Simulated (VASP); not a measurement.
# Bi2Se3 (Paraguanajuatite): the band gap up a ladder of functionals, part 2 of 2

Aim: the band gap of Bi2Se3 (Paraguanajuatite) at many levels of theory on one cell, with the cost of each. LASPH is on for some levels and off for others; the table marks which. The start is a cell from a database of measured crystal structures.

VASP 6.6.1, plane waves and PAW; the level of theory is named at each step.

So far, least gap on mesh and path (eV): step 2 (bands, level LDA) 0.104; step 3 (bands, level PBEsol) 0.149; step 4 (bands, level PBE) 0.226; step 5 (bands, level r2SCAN) 0.490; step 6 (bands, level TB-mBJ) 0.846.

**7. Bands with TPSS**

This step: TPSS; plane waves and PAW (Bi_d, Se) (VASP 6.6.1).

TPSS is an older meta-GGA.

Contents of INCAR:

```
SYSTEM = Bi2Se3
PREC = Accurate
ENCUT = 400
EDIFF = 1E-06
NELM = 100
ISMEAR = 0
SIGMA = 0.02
LREAL = .FALSE.
ALGO = Normal
METAGGA = TPSS
LASPH = .TRUE.
NBANDS = 39
LORBIT = 11
LWAVE = .FALSE.
LCHARG = .FALSE.
KPAR = 8
```

Contents of POSCAR:

```
Bi2Se3
1.0
    2.0715000000      1.1959810826      9.5453333333
   -2.0715000000      1.1959810826      9.5453333333
    0.0000000000     -2.3919621653      9.5453333333
Bi Se
2 3
Direct
    0.4008000000      0.4008000000      0.4008000000
    0.5992000000      0.5992000000      0.5992000000
    0.0000000000      0.0000000000      0.0000000000
    0.2117000000      0.2117000000      0.2117000000
    0.7883000000      0.7883000000      0.7883000000
```

Contents of KPOINTS:

```
Automatic mesh
0
Gamma
4 4 4
0 0 0
```

Contents of KPOINTS_OPT:

```
Line mode
16
Line-mode
Reciprocal
  0.00000000   0.00000000   0.00000000 GAMMA
  0.50000000   0.00000000   0.00000000 L

  0.50000000   0.00000000   0.00000000 L
  0.50000000   0.17713253  -0.17713253 B1

  0.82286747   0.50000000   0.17713253 B
  0.50000000   0.50000000   0.50000000 Z

  0.50000000   0.50000000   0.50000000 Z
  0.00000000   0.00000000   0.00000000 GAMMA

  0.00000000   0.00000000   0.00000000 GAMMA
  0.33856627   0.00000000  -0.33856627 X

  0.66143373   0.33856627   0.00000000 Q
  0.50000000   0.50000000   0.00000000 F

  0.50000000   0.50000000   0.00000000 F
  0.66143373   0.66143373   0.17713253 P1

  0.66143373   0.66143373   0.17713253 P1
  0.50000000   0.50000000   0.50000000 Z

  0.50000000   0.00000000   0.00000000 L
  0.82286747   0.33856627   0.33856627 P
```

PAW data sets: Bi_d and Se (PBE family, release 64).

The run is started by

```console
mpirun -np 8 vasp_std
```

It took 7.1 min on 8 MPI ranks of Intel Xeon 6975P-C (Granite Rapids), shared host; peak memory 4.8 GiB.

The electronic bands at the labelled points (eV, zero at the valence-band top; v1 is the highest filled band, c1 the lowest empty one):

```csv
point,v4,v3,v2,v1,c1,c2,c3,c4
Γ,-1.87,-1.23,-1.23,0.00,0.27,1.49,1.49,2.17
0.47 of the way,-1.73,-1.27,-1.13,-0.53,1.30,1.97,2.29,2.75
L,-3.01,-2.18,-1.26,-0.57,0.90,2.02,3.01,3.24
0.47 of the way,-2.47,-2.12,-1.76,-1.27,2.22,2.59,3.27,3.41
B1,-2.65,-1.91,-1.09,-0.71,1.73,2.33,2.94,3.88
jump to B,-2.65,-1.91,-1.09,-0.71,1.73,2.33,2.94,3.88
0.53 of the way,-1.82,-1.68,-1.13,-0.95,1.86,2.37,2.40,2.80
Z,-1.55,-1.40,-1.40,-0.41,0.65,1.79,1.79,2.12
0.53 of the way,-1.74,-1.30,-1.30,-0.22,0.49,1.60,1.60,2.15
Γ,-1.87,-1.23,-1.23,0.00,0.27,1.49,1.49,2.17
0.47 of the way,-2.51,-1.06,-0.61,-0.60,1.36,1.67,2.19,3.16
X,-3.01,-1.77,-1.24,-0.70,1.74,2.60,2.70,4.13
jump to Q,-3.01,-1.77,-1.24,-0.70,1.74,2.60,2.70,4.13
0.47 of the way,-3.16,-1.27,-0.78,-0.54,1.39,1.66,2.29,4.01
F,-1.91,-1.88,-1.67,-1.03,1.38,2.04,2.68,3.07
0.53 of the way,-2.18,-1.63,-1.61,-1.08,1.38,2.06,2.60,3.05
P1,-2.41,-1.54,-1.41,-1.16,1.35,2.13,2.45,3.03
0.47 of the way,-2.19,-1.47,-1.24,-0.48,1.16,2.06,2.55,2.95
Z,-1.55,-1.40,-1.40,-0.41,0.65,1.79,1.79,2.12
jump to L,-3.01,-2.18,-1.26,-0.57,0.90,2.02,3.01,3.24
0.47 of the way,-2.85,-1.86,-1.34,-0.78,1.08,2.13,2.71,3.09
P,-2.41,-1.54,-1.41,-1.16,1.35,2.13,2.45,3.03
```

Of the projections kept (Bi, Se), the largest for each band there; the rest of the weight can lie on other orbitals:

```csv
point,v4,v3,v2,v1,c1,c2,c3,c4
Γ,Se 0.74,Se 0.94,Se 0.94,Se 0.82,Bi 0.72,Bi 0.79,Bi 0.79,Bi 0.60
L,Se 0.69,Se 0.87,Se 0.94,Se 0.80,Bi 0.63,Bi 0.66,Se 0.60,Se 0.57
B1,Se 0.62,Se 0.87,Se 0.88,Se 0.80,Bi 0.52,Bi 0.60,Se 0.54,Bi 0.50
B,Se 0.62,Se 0.87,Se 0.88,Se 0.80,Bi 0.52,Bi 0.60,Se 0.54,Bi 0.50
Z,Se 0.66,Se 0.95,Se 0.95,Se 0.66,Se 0.55,Bi 0.72,Bi 0.72,Bi 0.65
Γ,Se 0.74,Se 0.94,Se 0.94,Se 0.82,Bi 0.72,Bi 0.79,Bi 0.79,Bi 0.60
```

The gap is 0.27 eV, direct at Γ. Against LDA that is +0.17 eV; this run took 3.3 times the core time.

**8. Bands with AM05**

This step: AM05; plane waves and PAW (Bi_d, Se) (VASP 6.6.1).

AM05 is built from the electron gas and the surface model, and does well on lattice constants.

Edit INCAR of step 7 so:

```diff
@@ -9,4 +9,3 @@
 ALGO = Normal
-METAGGA = TPSS
-LASPH = .TRUE.
+GGA = AM
 NBANDS = 39
```

POSCAR is that of step 7.

KPOINTS is that of step 7.

KPOINTS_OPT is that of step 7.

The run is started by

```console
mpirun -np 8 vasp_std
```

Elapsed: 2.2 min, on 8 MPI ranks; peak memory 4.2 GiB.

Electronic bands along the path, in eV, zero at the valence-band top; v1 is the highest filled band, c1 the lowest empty one:

```csv
point,v4,v3,v2,v1,c1,c2,c3,c4
Γ,-1.86,-1.19,-1.19,0.00,0.20,1.39,1.39,2.12
0.47 of the way,-1.72,-1.23,-1.12,-0.52,1.24,1.87,2.19,2.66
L,-3.00,-2.14,-1.21,-0.55,0.82,1.92,2.96,3.14
0.47 of the way,-2.45,-2.10,-1.73,-1.25,2.15,2.50,3.16,3.33
B1,-2.65,-1.87,-1.06,-0.69,1.64,2.22,2.85,3.78
jump to B,-2.65,-1.87,-1.06,-0.69,1.64,2.22,2.85,3.78
0.53 of the way,-1.79,-1.68,-1.11,-0.95,1.78,2.30,2.31,2.71
Z,-1.55,-1.35,-1.35,-0.45,0.61,1.70,1.70,2.05
0.53 of the way,-1.74,-1.25,-1.25,-0.25,0.44,1.50,1.50,2.09
Γ,-1.86,-1.19,-1.19,0.00,0.20,1.39,1.39,2.12
0.47 of the way,-2.49,-1.03,-0.60,-0.58,1.25,1.58,2.07,3.08
X,-3.00,-1.73,-1.21,-0.67,1.65,2.51,2.59,4.03
jump to Q,-3.00,-1.73,-1.21,-0.67,1.65,2.51,2.59,4.03
0.47 of the way,-3.14,-1.23,-0.75,-0.52,1.32,1.56,2.17,3.92
F,-1.89,-1.88,-1.61,-0.99,1.33,1.94,2.59,2.99
0.53 of the way,-2.17,-1.60,-1.58,-1.05,1.33,1.95,2.51,2.98
P1,-2.40,-1.49,-1.39,-1.13,1.30,2.02,2.35,2.97
0.47 of the way,-2.19,-1.45,-1.20,-0.47,1.07,1.96,2.47,2.88
Z,-1.55,-1.35,-1.35,-0.45,0.61,1.70,1.70,2.05
jump to L,-3.00,-2.14,-1.21,-0.55,0.82,1.92,2.96,3.14
0.47 of the way,-2.83,-1.83,-1.29,-0.77,1.01,2.03,2.62,3.03
P,-2.40,-1.49,-1.39,-1.13,1.30,2.02,2.35,2.97
```

Of the projections kept (Bi, Se), the largest for each band there; the rest of the weight can lie on other orbitals:

```csv
point,v4,v3,v2,v1,c1,c2,c3,c4
Γ,Se 0.72,Se 0.94,Se 0.94,Se 0.82,Bi 0.72,Bi 0.78,Bi 0.78,Bi 0.59
L,Se 0.69,Se 0.87,Se 0.94,Se 0.80,Bi 0.64,Bi 0.65,Se 0.60,Se 0.57
B1,Se 0.61,Se 0.87,Se 0.88,Se 0.80,Bi 0.52,Bi 0.60,Se 0.54,Bi 0.50
B,Se 0.61,Se 0.87,Se 0.88,Se 0.80,Bi 0.52,Bi 0.60,Se 0.54,Bi 0.50
Z,Se 0.66,Se 0.95,Se 0.95,Se 0.64,Se 0.57,Bi 0.71,Bi 0.71,Bi 0.64
Γ,Se 0.72,Se 0.94,Se 0.94,Se 0.82,Bi 0.72,Bi 0.78,Bi 0.78,Bi 0.59
```

The gap is 0.20 eV, direct at Γ. Against LDA that is +0.10 eV; the cost is about the same.

**9. Starting orbitals for the hybrid**

This step: PBE; plane waves and PAW (Bi_d, Se) (VASP 6.6.1).

A hybrid converges badly from random orbitals, so a cheap semilocal run writes a WAVECAR on the same mesh first.

Contents of INCAR:

```
SYSTEM = Bi2Se3
PREC = Accurate
ENCUT = 400
EDIFF = 1E-05
NELM = 100
ISMEAR = 0
SIGMA = 0.02
LREAL = .FALSE.
ALGO = Normal
GGA = PE
NBANDS = 30
LORBIT = 11
LWAVE = .TRUE.
LCHARG = .FALSE.
KPAR = 8
```

POSCAR is that of step 8.

KPOINTS is that of step 8.

The run is started by

```console
mpirun -np 8 vasp_std
```

Elapsed: 21 s, on 8 MPI ranks; peak memory 4.2 GiB.

The gap is read on the k-mesh alone, so it is an upper bound where the band edges lie off the mesh.

Numbers from this step:

| Quantity | Value |
| --- | --- |
| SCF cycles | 13 |
| bands | 30 |
| free energy (TOTEN) | -20.17 eV |
| Fermi energy | 5.071 eV |
| pressure | 2.402 GPa |
| gap on the k-mesh | 0.2260 eV |
| least direct gap on the k-mesh | 0.2260 eV |

Force by atom:

```csv
atom,x (eV/Å),y (eV/Å),z (eV/Å),size
Bi1,0.000,0.000,-0.196,0.196
Bi2,0.000,0.000,0.196,0.196
Se3,0.000,0.000,0.000,0.000
Se4,0.000,0.000,-0.159,0.159
Se5,0.000,0.000,0.159,0.159
```

**10. Bands with HSE06**

This step: HSE06; plane waves and PAW (Bi_d, Se) (VASP 6.6.1).

HSE06 mixes in a quarter of exact exchange at short range, at far higher cost; in semiconductors this cures much of the gap error, while metals seldom gain.

Contents of INCAR:

```
SYSTEM = Bi2Se3
PREC = Accurate
ENCUT = 400
EDIFF = 1E-06
NELM = 100
ISMEAR = 0
SIGMA = 0.02
LREAL = .FALSE.
ALGO = Normal
LHFCALC = .TRUE.
AEXX = 0.25
GGA = PE
HFSCREEN = 0.2
LASPH = .TRUE.
NBANDS = 30
PRECFOCK = Fast
LORBIT = 11
LWAVE = .FALSE.
LCHARG = .FALSE.
KPAR = 8
```

POSCAR is that of step 9.

KPOINTS is that of step 9.

Edit KPOINTS_OPT of step 8 so:

```diff
@@ -1,3 +1,3 @@
 Line mode
-16
+6
 Line-mode
```

The run starts from files that an earlier step left in the folder.

The run is started by

```console
mpirun -np 8 vasp_std
```

Elapsed: 81 min, on 8 MPI ranks.

The run was cut off at its time limit.

More ranks or a longer limit would be the way on.

**11. Bands with r2SCAN0**

This step: r2SCAN0; plane waves and PAW (Bi_d, Se) (VASP 6.6.1).

r2SCAN0 replaces a quarter of the r2SCAN exchange by unscreened exact exchange.

Edit INCAR of step 10 so:

```diff
@@ -11,4 +11,3 @@
 AEXX = 0.25
-GGA = PE
-HFSCREEN = 0.2
+METAGGA = R2SCAN
 LASPH = .TRUE.
@@ -16,2 +15,3 @@
 PRECFOCK = Fast
+HFRCUT = -1
 LORBIT = 11
```

POSCAR is that of step 10.

KPOINTS is that of step 10.

KPOINTS_OPT is that of step 10.

The run is started by

```console
mpirun -np 8 vasp_std
```

It took 1.5 h on 8 MPI ranks.

The run was cut off at its time limit.

More ranks or a longer limit would be the way on.

**12. Bands with HSEsol**

This step: HSEsol; plane waves and PAW (Bi_d, Se) (VASP 6.6.1).

HSEsol is the screened hybrid built on PBEsol.

Edit INCAR of step 11 so:

```diff
@@ -11,3 +11,4 @@
 AEXX = 0.25
-METAGGA = R2SCAN
+GGA = PS
+HFSCREEN = 0.2
 LASPH = .TRUE.
@@ -15,3 +16,2 @@
 PRECFOCK = Fast
-HFRCUT = -1
 LORBIT = 11
```

POSCAR is that of step 11.

KPOINTS is that of step 11.

KPOINTS_OPT is that of step 11.

The run is started by

```console
mpirun -np 8 vasp_std
```

Wall time 25 min (8 MPI ranks).

The run was cut off at its time limit.

More ranks or a longer limit would be the way on.

**13. The ladder as a table**

This step: ladder of functionals on one cell; plane waves and PAW (VASP 6.6.1).

This step runs nothing: it gathers the runs above.

A gap of 0 means none; cost is the wall time of each run, as given at its step, times its ranks, without the set-up around it; LASPH differs between rows, which moves results and costs too. Results by level, by row:

```csv
level,gap (eV),least direct gap (eV),pressure (GPa),cost (core minutes),LASPH
LDA,0.104,0.104,-1.71,17.2,off
PBEsol,0.149,0.149,-0.45,16.8,off
PBE,0.226,0.226,2.4,17.1,off
r2SCAN,0.49,0.49,1.26,53.9,on
TB-mBJ,0.846,0.846,-,29.6,on
TPSS,0.274,0.274,1.92,56.5,on
AM05,0.2,0.2,-0.05,17.9,off
```

**14. Summary of results**

| Quantity | Value |
| --- | --- |
| gap, LDA | 0.104 eV |
| gap, PBEsol | 0.149 eV |
| gap, PBE | 0.226 eV |
| gap, r2SCAN | 0.490 eV |
| gap, TB-mBJ | 0.846 eV |
| gap, TPSS | 0.274 eV |
| gap, AM05 | 0.200 eV |

**Reading.** For Bi2Se3 (Paraguanajuatite) the functional decides between a gap of 0.104 eV (LDA) and 0.846 eV (TB-mBJ), while across these levels the cost spans a factor of 3.4. All levels use one geometry and one mesh, kept coarse to afford the hybrids, so no gap here is fully converged. Costs come from a shared host. Not obtained: HSE06, because the run hit its time limit. Not obtained: r2SCAN0, because the run hit its time limit. Not obtained: HSEsol, because the run hit its time limit. Spin-orbit coupling is left out, and with elements this heavy it would split and shift bands near the edges, and it can change the kind of a small gap. These are single-particle gaps of a static lattice, without excitons or temperature. LASPH is on for some levels and off for others, so differences between them are not the functional's alone.

[Lines on the potential files, build, host, timing and source positions are cut from VASP's logs without a mark.]

[Logs are printed without paths, hosts, clocks, repeated set-up lines and the standing remarks that a program may print on its own settings, such as how far it seeks lower states.]

[Hosts, paths, dates, database ids (printed as entryN), source tags and the programs' standing remarks are cut or masked in the printed files.]

[A measured line is paired with the nearest computed mode of its activity, which favours agreement.]

[In band tables of VASP the shares of atoms and orbitals are scaled to a sum of 1 inside the atoms' spheres.]
